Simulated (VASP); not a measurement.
# HfO₂: relaxation of the cell, by functional

HfO₂, Fm-3m (no. 225), 3 atoms in the cell.

| Functional | Volume (A^3) | Pressure left (GPa) | Ionic steps | SCF steps in all | Time (s) |
|---|---|---|---|---|---|
| PBE | 32.599 | 0.00 | 6 | 75 | 82 |
| PBEsol | 31.607 | 0.00 | 7 | 77 | 73 |

## Input of the first row

INCAR.step1:
```
ALGO = Normal ; EDIFF = 1E-8
EDIFFG = -0.005 ; ENCUT = 720
GGA = PE ; IBRION = 2
ISIF = 3 ; ISMEAR = 0
KPAR = 4 ; LASPH = True
LCHARG = False ; LREAL = False
LWAVE = False ; NELM = 120
NSW = 60 ; PREC = Accurate
SIGMA = 0.02
```

INCAR.step2, as INCAR.step1 but for:
```
- EDIFFG = -0.005
- IBRION = 2
+ EDIFFG = -0.001
+ IBRION = 1
```

KPOINTS:
```
k-points
0
Gamma
  10 10 10
```

POSCAR.step1:
```
HfO2
1.0
    0.0000000000      2.5575000000      2.5575000000
    2.5575000000      0.0000000000      2.5575000000
    2.5575000000      2.5575000000      0.0000000000
Hf O
1 2
Direct
    0.0000000000      0.0000000000      0.0000000000
    0.7500000000      0.7500000000      0.7500000000
    0.2500000000      0.2500000000      0.2500000000
```

Commands (each step's output is kept before the next begins):
```
cat potpaw_PBE.64/Hf_pv/POTCAR potpaw_PBE.64/O/POTCAR > POTCAR
cp INCAR.step1 INCAR
cp POSCAR.step1 POSCAR
mpirun -np 4 vasp_std > vasp.out
cp CONTCAR POSCAR
cp INCAR.step2 INCAR
mpirun -np 4 vasp_std > vasp.out
```

Changes of the last row against the first:
```
(all steps)
- GGA = PE
+ GGA = PS
```

VASP 6.6.1 took 82 s on 4 cores (Intel Xeon Platinum 8259CL @ 2.50GHz (Skylake/Cascade Lake)), a shared host.
